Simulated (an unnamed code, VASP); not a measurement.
**MgO: VASP beside the unnamed code**

One calculation is typed for both programs; each brings its own data sets. How far apart do they land? The cell is taken from a series of runs on this material, whose earlier steps may have relaxed, scaled, displaced or heated it; both programs get it as it stands.

Main program and level: unnamed code; plane waves, with VASP 6.6.1 beside it; LDA.

## (1) The starting structure

Symmetry: P-6m2, No. 187, hexagonal system. Conventional cell: a = 2.871 Å, b = 2.871 Å, c = 2.624 Å, α = 90.00°, β = 90.00°, γ = 120.00°. Mg has 6 O at 2.11 Å nearest. Nearest to O lie 6 Mg at 2.11 Å. Farther neighbours and most contacts between anions are not listed.

Structure file:

```
Mg O
1.0
     2.87104    0.00000    0.00000
    -1.43552    2.48639    0.00000
     0.00000    0.00000    2.62384
Mg O
1 1
Direct
  0.00000 0.00000 0.00000
  0.33333 0.66667 0.50000
```

## (2) VASP: zone-centre phonons, LDA

Second derivatives magnify differences that forces hide, and they need a tight electronic threshold.

Lines of VASP's logs that name or quote its potential files are left out.

File INCAR:

```
SYSTEM = MgO
PREC = Accurate
ENCUT = 600
EDIFF = 1E-08
NELM = 120
ISMEAR = 0
SIGMA = 0.01
LREAL = .FALSE.
ALGO = Normal
GGA = CA
NBANDS = 10
LORBIT = 11
LWAVE = .FALSE.
LCHARG = .FALSE.
ISIF = 2
IBRION = 8
LEPSILON = .TRUE.
LASPH = .TRUE.
GGA_COMPAT = .FALSE.
EFERMI = MIDGAP
KPAR = 2
```

File POSCAR:

```
MgO
1.0
    2.8710373216      0.0000000000      0.0000000000
   -1.4355186611      2.4863912556      0.0000000000
    0.0000000000      0.0000000000      2.6238410660
Mg O
1 1
Direct
    0.0000000000      0.0000000000      0.0000000000
    0.3333333333      0.6666666667      0.5000000000
```

File KPOINTS:

```
Automatic mesh
0
Gamma
9 9 8
0 0 0
```

PAW data sets: Mg and O (LDA family, release 64).

Started as:

```sh
$ mpirun -np 2 vasp_std
```

The log of the run:

```text
[banner, memory and clock lines left out]
running    2 mpi-ranks, on    1 nodes
 distrk:  each k-point on    1 cores,    2 groups
 distr:  one band on    1 cores,    1 groups

 POSCAR found type information on POSCAR MgO
 POSCAR found :  2 types and       2 ions
 LDA part: xc-table for (Slater(with rela. corr.)+CA(PZ))
 , standard interpolation
 POSCAR, INCAR and KPOINTS ok, starting setup
 FFT: planning ... GRIDC
 FFT: planning ... GRID_SOFT
 FFT: planning ... GRID
 WAVECAR not read
 entering main loop
       N       E                     dE             d eps       ncg     rms          rms(c)
DAV:   1     0.154427322888E+02    0.15443E+02   -0.50691E+03  1312   0.805E+02
DAV:   2    -0.138105577821E+02   -0.29253E+02   -0.28307E+02  1352   0.146E+02
DAV:   3    -0.144989836636E+02   -0.68843E+00   -0.68787E+00  1462   0.211E+01
DAV:   4    -0.145005105558E+02   -0.15269E-02   -0.15269E-02  1364   0.113E+00
DAV:   5    -0.145005149358E+02   -0.43800E-05   -0.43799E-05  1372   0.563E-02    0.725E+00
DAV:   6    -0.128213755129E+02    0.16791E+01   -0.95940E+00  1228   0.182E+01    0.233E+00
DAV:   7    -0.127655274897E+02    0.55848E-01   -0.76269E-02  1298   0.266E+00    0.133E+00
DAV:   8    -0.127318597889E+02    0.33668E-01   -0.43992E-02  1248   0.216E+00    0.231E-01
DAV:   9    -0.127316141978E+02    0.24559E-03   -0.25658E-04  1384   0.132E-01    0.170E-01
DAV:  10    -0.127314005491E+02    0.21365E-03   -0.54542E-04  1282   0.224E-01    0.153E-02
DAV:  11    -0.127313979554E+02    0.25937E-05   -0.88101E-06  1342   0.162E-02    0.554E-03
DAV:  12    -0.127313978883E+02    0.67116E-07   -0.36289E-07  1334   0.435E-03    0.971E-04
DAV:  13    -0.127313978703E+02    0.18047E-07   -0.41774E-08  1318   0.124E-03    0.610E-05
DAV:  14    -0.127313978724E+02   -0.21874E-08   -0.62940E-10   688   0.223E-04
   1 F= -.12731398E+02 E0= -.12731398E+02  d E =0.000000E+00
 Linear response reoptimize wavefunctions to high precision
DAV:   1    -0.127313978730E+02   -0.55945E-09   -0.35566E-11   728   0.512E-05
DAV:   2    -0.127313978730E+02    0.34106E-12   -0.15348E-12   684   0.129E-05
 Linear response G [H, r] |phi>, progress :
  Direction:   1
       N       E                     dE             d eps       ncg     rms
RMM:   1    -0.282246759625E+02   -0.28225E+02    0.48087E+01  2732   0.497E+01
RMM:   2    -0.270755866608E+02    0.11491E+01   -0.66271E-01  1923   0.671E+00
RMM:   3    -0.270778708494E+02   -0.22842E-02   -0.33282E-03  2016   0.383E-01
RMM:   4    -0.270779203588E+02   -0.49509E-04   -0.53701E-05  2123   0.342E-02
RMM:   5    -0.270779204821E+02   -0.12332E-06    0.30821E-06  2162   0.313E-03
RMM:   6    -0.270779204512E+02    0.30935E-07    0.37812E-06  2017   0.483E-04
RMM:   7    -0.270779204464E+02    0.48008E-08    0.38381E-06  1627   0.233E-04
RMM:   8    -0.270779204456E+02    0.78675E-09    0.38382E-06  1562   0.217E-04
RMM:   9    -0.270779204456E+02    0.15071E-10    0.38057E-06  1527   0.217E-04
RMM:  10    -0.270779204458E+02   -0.20653E-09    0.36040E-06  1469   0.217E-04
 Linear response G [H, r] |phi>, progress :
  Direction:   2
       N       E                     dE             d eps       ncg     rms
RMM:   1    -0.301461510702E+02   -0.30146E+02    0.19186E+01  2679   0.492E+01
RMM:   2    -0.302211279501E+02   -0.74977E-01   -0.54754E-01  1933   0.612E+00
RMM:   3    -0.302225760371E+02   -0.14481E-02   -0.20554E-03  1987   0.334E-01
RMM:   4    -0.302226215517E+02   -0.45515E-04   -0.52637E-05  2130   0.321E-02
RMM:   5    -0.302226221251E+02   -0.57339E-06   -0.40332E-06  2174   0.295E-03
RMM:   6    -0.302226221787E+02   -0.53575E-07   -0.42088E-06  2000   0.453E-04
RMM:   7    -0.302226221866E+02   -0.79439E-08   -0.42845E-06  1648   0.235E-04
RMM:   8    -0.302226221868E+02   -0.23170E-09   -0.42890E-06  1588   0.221E-04
RMM:   9    -0.302226221868E+02    0.63416E-10   -0.43051E-06  1585   0.221E-04
RMM:  10    -0.302226221869E+02   -0.94726E-10   -0.44109E-06  1504   0.221E-04
 Linear response G [H, r] |phi>, progress :
  Direction:   3
       N       E                     dE             d eps       ncg     rms
RMM:   1    -0.288588165412E+02   -0.28859E+02    0.29861E+01  2508   0.468E+01
RMM:   2    -0.286328098154E+02    0.22601E+00   -0.45394E-01  1905   0.543E+00
RMM:   3    -0.286347029205E+02   -0.18931E-02   -0.33319E-03  1951   0.339E-01
RMM:   4    -0.286347192097E+02   -0.16289E-04   -0.45800E-05  2112   0.290E-02
RMM:   5    -0.286347180240E+02    0.11856E-05   -0.11787E-06  2091   0.269E-03
RMM:   6    -0.286347179504E+02    0.73594E-07   -0.88918E-08  1915   0.421E-04
RMM:   7    -0.286347179456E+02    0.47722E-08   -0.21828E-08  1579   0.173E-04
 Linear response to external field (no local field effect), progress :
  Direction:   1
       N       E                     dE             d eps       ncg     rms          rms(c)
RMM:   1    -0.106089844795E+00   -0.10609E+00   -0.31817E-01  2741   0.163E+00
[...]
dielectric tensor                  component  1 :     3.085    -0.648    -0.181
 Linear response to external field (no local field effect), progress :
  Direction:   2
       N       E                     dE             d eps       ncg     rms          rms(c)
RMM:   1    -0.143076772785E+00   -0.14308E+00   -0.48322E-01  2683   0.174E+00
RMM:   2    -0.144684212184E+00   -0.16074E-02   -0.12892E-03  1897   0.244E-01
[...]
RMM:   8    -0.127204278680E+00   -0.80099E-06    0.16860E-09  4181   0.257E-04    0.619E-05
RMM:   9    -0.127204445843E+00   -0.16716E-06    0.10114E-08  3159   0.540E-05    0.120E-05
RMM:  10    -0.127204427505E+00    0.18338E-07    0.84154E-11  2034   0.319E-05    0.212E-06
 change of polarisation eV/A/(eV/A) component  2 :    -0.034     0.238    -0.021
 dielectric tensor                  component  2 :    -0.328     3.295    -0.200
 Linear response to external field, progress :
  Direction:   3
       N       E                     dE             d eps       ncg     rms          rms(c)
RMM:   1    -0.128002984235E+00   -0.12800E+00   -0.42094E-01  3511   0.157E+00
RMM:   2    -0.130837791438E+00   -0.28348E-02   -0.13218E-03  2528   0.215E-01    0.561E-01
RMM:   3    -0.126321849486E+00    0.45159E-02   -0.16471E-03  2512   0.295E-01    0.325E-01
RMM:   4    -0.130246282194E+00   -0.39244E-02   -0.28907E-03  2496   0.397E-01    0.279E-02
RMM:   5    -0.130614381921E+00   -0.36810E-03   -0.27746E-05  2660   0.471E-02    0.581E-03
RMM:   6    -0.130673650960E+00   -0.59269E-04   -0.19075E-07  2741   0.343E-03    0.210E-03
RMM:   7    -0.130679082867E+00   -0.54319E-05   -0.64576E-08  2666   0.190E-03    0.153E-04
RMM:   8    -0.130679934033E+00   -0.85117E-06    0.17316E-10  2777   0.296E-04    0.823E-05
RMM:   9    -0.130679846340E+00    0.87693E-07    0.62139E-09  2251   0.720E-05    0.563E-06
 change of polarisation eV/A/(eV/A) component  3 :    -0.006    -0.029     0.244
 dielectric tensor                  component  3 :    -0.056    -0.281     3.359
 Linear response DOF=           4
 Linear response progress:
  Degree of freedom:   1/  4
       N       E                     dE             d eps       ncg     rms          rms(c)
RMM:   1    -0.212066173429E-02   -0.21207E-02   -0.65080E-04  8877   0.517E-01
RMM:   2    -0.208273915595E-02    0.37923E-04   -0.11192E-04  6248   0.841E-02    0.365E-02
RMM:   3    -0.205956094640E-02    0.23178E-04   -0.12999E-05  6612   0.262E-02    0.197E-02
RMM:   4    -0.206062538815E-02   -0.10644E-05   -0.12848E-05  6616   0.261E-02    0.325E-03
RMM:   5    -0.206125373389E-02   -0.62835E-06   -0.18805E-07  6683   0.343E-03    0.312E-04
RMM:   6    -0.206118135892E-02    0.72375E-07   -0.34457E-10  6756   0.220E-04    0.139E-04
RMM:   7    -0.206110662800E-02    0.74731E-07   -0.10552E-09  6906   0.146E-04    0.136E-05
RMM:   8    -0.206111764208E-02   -0.11014E-07   -0.23427E-09  7140   0.125E-05    0.268E-06
RMM:   9    -0.206111660128E-02    0.10408E-08   -0.80129E-10  6698   0.537E-06    0.528E-07
 first order change of Fermi-energy  -0.16475E-05
 force on displaced ion       1 direction 1 :  -4.328   0.000   0.000
 Born effective charge ion    1 direction 1 :   1.960   0.000   0.000
 Linear response progress:
  Degree of freedom:   2/  4
       N       E                     dE             d eps       ncg     rms          rms(c)
RMM:   1    -0.233769090197E-02   -0.23377E-02    0.28510E-03  3374   0.587E-01
RMM:   2    -0.239810093336E-02   -0.60410E-04   -0.11720E-04  2473   0.816E-02    0.350E-02
RMM:   3    -0.237114108066E-02    0.26960E-04   -0.17895E-05  2553   0.300E-02    0.180E-02
RMM:   4    -0.237081965625E-02    0.32142E-06   -0.14505E-05  2583   0.261E-02    0.346E-03
RMM:   5    -0.237071447419E-02    0.10518E-06   -0.11805E-07  2596   0.269E-03    0.328E-04
RMM:   6    -0.237053503807E-02    0.17944E-06   -0.44631E-10  2612   0.185E-04    0.142E-04
RMM:   7    -0.237037158679E-02    0.16345E-06   -0.22495E-10  2651   0.148E-04    0.155E-05
RMM:   8    -0.237038190903E-02   -0.10322E-07    0.47857E-10  2751   0.139E-05    0.332E-06
RMM:   9    -0.237037855471E-02    0.33543E-08    0.56245E-10  2456   0.491E-06    0.593E-07
 first order change of Fermi-energy   0.90384E-04
 force on displaced ion       1 direction 3 :   0.000  -0.000  -4.621
 Born effective charge ion    1 direction 3 :   0.000  -0.000   2.063
 Linear response progress:
  Degree of freedom:   3/  4
       N       E                     dE             d eps       ncg     rms          rms(c)
RMM:   1    -0.350053333950E+00   -0.35005E+00    0.37321E-01  7413   0.421E+00
RMM:   2    -0.350212316077E+00   -0.15898E-03   -0.18919E-03  6506   0.350E-01    0.129E-01
RMM:   3    -0.351485417563E+00   -0.12731E-02   -0.35895E-04  6182   0.137E-01    0.681E-02
RMM:   4    -0.353435695804E+00   -0.19503E-02   -0.36044E-04  5980   0.140E-01    0.163E-02
RMM:   5    -0.353420224319E+00    0.15471E-04   -0.52975E-06  6847   0.205E-02    0.143E-03
RMM:   6    -0.353418567289E+00    0.16570E-05   -0.29940E-08  7089   0.167E-03    0.796E-04
RMM:   7    -0.353414299285E+00    0.42680E-05   -0.25443E-09  7067   0.370E-04    0.495E-05
RMM:   8    -0.353414199379E+00    0.99906E-07   -0.33117E-09  7218   0.569E-05    0.178E-05
RMM:   9    -0.353414250717E+00   -0.51338E-07   -0.90191E-09  7283   0.304E-05    0.201E-06
RMM:  10    -0.353414256498E+00   -0.57808E-08   -0.23768E-08  6007   0.185E-05    0.702E-07
 first order change of Fermi-energy  -0.25381E-03
 force on displaced ion       2 direction 1 :  -4.323   0.000   0.000
 Born effective charge ion    2 direction 1 :  -1.961  -0.000   0.000
 Linear response progress:
  Degree of freedom:   4/  4
       N       E                     dE             d eps       ncg     rms          rms(c)
RMM:   1    -0.348132005086E+00   -0.34813E+00    0.38152E-01  2853   0.416E+00
RMM:   2    -0.349381052960E+00   -0.12490E-02   -0.19443E-03  2593   0.329E-01    0.134E-01
RMM:   3    -0.350657489263E+00   -0.12764E-02   -0.35178E-04  2389   0.137E-01    0.716E-02
RMM:   4    -0.352668941327E+00   -0.20115E-02   -0.36464E-04  2313   0.142E-01    0.166E-02
RMM:   5    -0.352644247031E+00    0.24694E-04   -0.62725E-06  2677   0.214E-02    0.155E-03
RMM:   6    -0.352640214880E+00    0.40322E-05   -0.29685E-08  2767   0.166E-03    0.843E-04
RMM:   7    -0.352635182492E+00    0.50324E-05   -0.13875E-09  2730   0.350E-04    0.419E-05
RMM:   8    -0.352635104461E+00    0.78031E-07    0.46393E-10  2797   0.443E-05    0.171E-05
RMM:   9    -0.352635114688E+00   -0.10227E-07    0.21164E-09  2789   0.237E-05    0.179E-06
RMM:  10    -0.352635124212E+00   -0.95231E-08    0.53821E-11  2288   0.126E-05    0.513E-07
 first order change of Fermi-energy   0.85165E-03
 force on displaced ion       2 direction 3 :   0.000  -0.000  -4.634
 Born effective charge ion    2 direction 3 :   0.000  -0.000  -2.069
 Born effective charges drift removed
 Linear response finished
```

OUTCAR, selected parts (step 2):

```text
ion  position               nearest neighbor table
   1  0.000  0.000  0.000-   2 2.11   2 2.11   2 2.11   2 2.11   2 2.11   2 2.11
   2  0.333  0.667  0.500-   1 2.11   1 2.11   1 2.11   1 2.11   1 2.11   1 2.11

  LATTYP: Found a hexagonal cell.
 ALAT       =     2.8710373216
 C/A-ratio  =     0.9139000201

 Subroutine GETGRP returns: Found 12 space group operations
 (whereof 12 operations were pure point group operations)

The static configuration has the point symmetry D_3h.

 Found     60 irreducible k-points:

   k-points           NKPTS =     60   k-points in BZ     NKDIM =     60   number of bands    NBANDS=     10

   dimension x,y,z NGX =    24 NGY =   24 NGZ =   24
   dimension x,y,z NGXF=    48 NGYF=   48 NGZF=   48

   ENCUT  =  600.0 eV  44.10 Ry    6.64 a.u.   5.73  5.73  5.24*2*pi/ulx,y,z

   NELECT =       8.0000    total number of electrons

 k-points in reciprocal lattice and weights: Automatic mesh
   0.00000000  0.00000000  0.00000000       0.002
   0.11111111 -0.00000000  0.00000000       0.009
   0.22222222  0.00000000  0.00000000       0.009
   0.33333333  0.00000000  0.00000000       0.009
   0.44444444  0.00000000  0.00000000       0.009
   0.11111111  0.11111111  0.00000000       0.009
   0.22222222  0.11111111  0.00000000       0.019
   0.33333333  0.11111111  0.00000000       0.019
   0.44444444  0.11111111  0.00000000       0.009
[...]
0.33333333  0.22222222  0.50000000       0.019
   0.33333333  0.33333333  0.50000000       0.003

 average (electrostatic) potential at core
       1 -35.3466       2 -70.5021

  Total       -0.2233234     -0.2233234     -0.2736484      0.0000000     -0.0000000     -0.0000000
  in kB      -19.1028827    -19.1028827    -23.4076431      0.0000000     -0.0000000     -0.0000000
  external PRESSURE =     -20.5378029 kB  Pullay stress =       0.0000000 kB

  energy-cutoff  :      600.00
  volume of cell :       18.73
      direct lattice vectors                 reciprocal lattice vectors
     2.871037322  0.000000000  0.000000000     0.348306165  0.201094658  0.000000000
    -1.435518661  2.486391256  0.000000000     0.000000000  0.402189317  0.000000000
     0.000000000  0.000000000  2.623841066     0.000000000  0.000000000  0.381120645

 POSITION                                       TOTAL-FORCE (eV/Angst)
 -----------------------------------------------------------------------------------
      0.00000      0.00000      0.00000        -0.000000      0.000000      0.000000
     -0.00000      1.65759      1.31192         0.000000      0.000000      0.000000
 -----------------------------------------------------------------------------------
    total drift:                                0.000000     -0.000000     -0.000000

 MACROSCOPIC STATIC DIELECTRIC TENSOR (including local field effects in DFT)
 ------------------------------------------------------
           3.295032    -0.000000     0.000000
          -0.000000     3.295032     0.000000
           0.000000     0.000000     3.358710
 ------------------------------------------------------

 PIEZOELECTRIC TENSOR (including local field effects)  for field in x, y, z        (C/m^2)
          XX          YY          ZZ          XY          YZ          ZX
  --------------------------------------------------------------------------------
  x    -0.00000     0.00000     0.00000     0.23407     0.00000     0.00000
  y     0.23407    -0.23407     0.00000     0.00000     0.00000     0.00000
  z     0.00000     0.00000     0.00000    -0.00000     0.00000     0.00000

 BORN EFFECTIVE CHARGES (including local field effects) (in |e|, cummulative output)
 ---------------------------------------------------------------------------------
 ion    1
    1     1.96076    -0.00000     0.00000
    2    -0.00000     1.96076     0.00000
    3     0.00000    -0.00000     2.06638
 ion    2
    1    -1.96076     0.00000     0.00000
    2     0.00000    -1.96076     0.00000
    3     0.00000     0.00000    -2.06638

 Eigenvectors and eigenvalues of the dynamical matrix
 ----------------------------------------------------

   1 f  =   10.828686 THz    68.038641 2PiTHz  361.206085 cm-1    44.783827 meV
             X         Y         Z           dx          dy          dz
      0.000000  0.000000  0.000000     0.000000   -0.000000   -0.629525
     -0.000000  1.657594  1.311921    -0.000000    0.000000    0.776980

   2 f  =   10.466972 THz    65.765923 2PiTHz  349.140597 cm-1    43.287897 meV
             X         Y         Z           dx          dy          dz
      0.000000  0.000000  0.000000     0.521333   -0.354238    0.000000
     -0.000000  1.657594  1.311921    -0.642142    0.436326   -0.000000

   3 f  =   10.466972 THz    65.765923 2PiTHz  349.140597 cm-1    43.287897 meV
             X         Y         Z           dx          dy          dz
      0.000000  0.000000  0.000000     0.354238    0.521333   -0.000000
     -0.000000  1.657594  1.311921    -0.436326   -0.642142    0.000000

   4 f/i=    0.003208 THz     0.020159 2PiTHz    0.107023 cm-1     0.013269 meV
             X         Y         Z           dx          dy          dz
      0.000000  0.000000  0.000000    -0.773682   -0.064372    0.000000
     -0.000000  1.657594  1.311921    -0.628126   -0.052261    0.000000

   5 f/i=    0.003208 THz     0.020159 2PiTHz    0.107023 cm-1     0.013269 meV
             X         Y         Z           dx          dy          dz
      0.000000  0.000000  0.000000     0.064372   -0.773682    0.000000
     -0.000000  1.657594  1.311921     0.052261   -0.628126    0.000000

   6 f/i=    0.007435 THz     0.046715 2PiTHz    0.248000 cm-1     0.030748 meV
             X         Y         Z           dx          dy          dz
      0.000000  0.000000  0.000000    -0.000000    0.000000    0.776980
     -0.000000  1.657594  1.311921    -0.000000    0.000000    0.629525

 MACROSCOPIC STATIC DIELECTRIC TENSOR IONIC CONTRIBUTION
 ------------------------------------------------------
           8.586464    -0.000000     0.000000
          -0.000000     8.586464    -0.000000
           0.000000    -0.000000     8.913749
 ------------------------------------------------------

 ELASTIC MODULI CONTR FROM IONIC RELAXATION (kBar)
 Direction    XX          YY          ZZ          XY          YZ          ZX
 --------------------------------------------------------------------------------
 XX          -7.0861      7.0861      0.0000      0.0000      0.0000      0.0000
 YY           7.0861     -7.0861     -0.0000      0.0000     -0.0000      0.0000
 ZZ           0.0000     -0.0000     -0.0000      0.0000     -0.0000      0.0000
 XY           0.0000      0.0000      0.0000     -7.0861     -0.0000      0.0000
 YZ           0.0000     -0.0000     -0.0000     -0.0000     -0.0000      0.0000
 ZX           0.0000      0.0000      0.0000      0.0000      0.0000      0.0000
 --------------------------------------------------------------------------------

 PIEZOELECTRIC TENSOR IONIC CONTR  for field in x, y, z        (C/m^2)
          XX          YY          ZZ          XY          YZ          ZX
  --------------------------------------------------------------------------------
  x     0.00000    -0.00000     0.00000    -0.23210     0.00000     0.00000
  y    -0.23210     0.23210     0.00000    -0.00000     0.00000     0.00000
  z     0.00000    -0.00000    -0.00000    -0.00000    -0.00000     0.00000
```

[end of part 1 of 2]

[Lines on the potential files, build, host, timing and source positions are cut from VASP's logs without a mark.]

[Logs are printed without paths, hosts, clocks, repeated set-up lines and the standing remarks that a program may print on its own settings, such as how far it seeks lower states.]

[Hosts, paths, dates, database ids (printed as entryN), source tags and the programs' standing remarks are cut or masked in the printed files.]

[VASP runs that did not converge can be left out without a line of their own.]
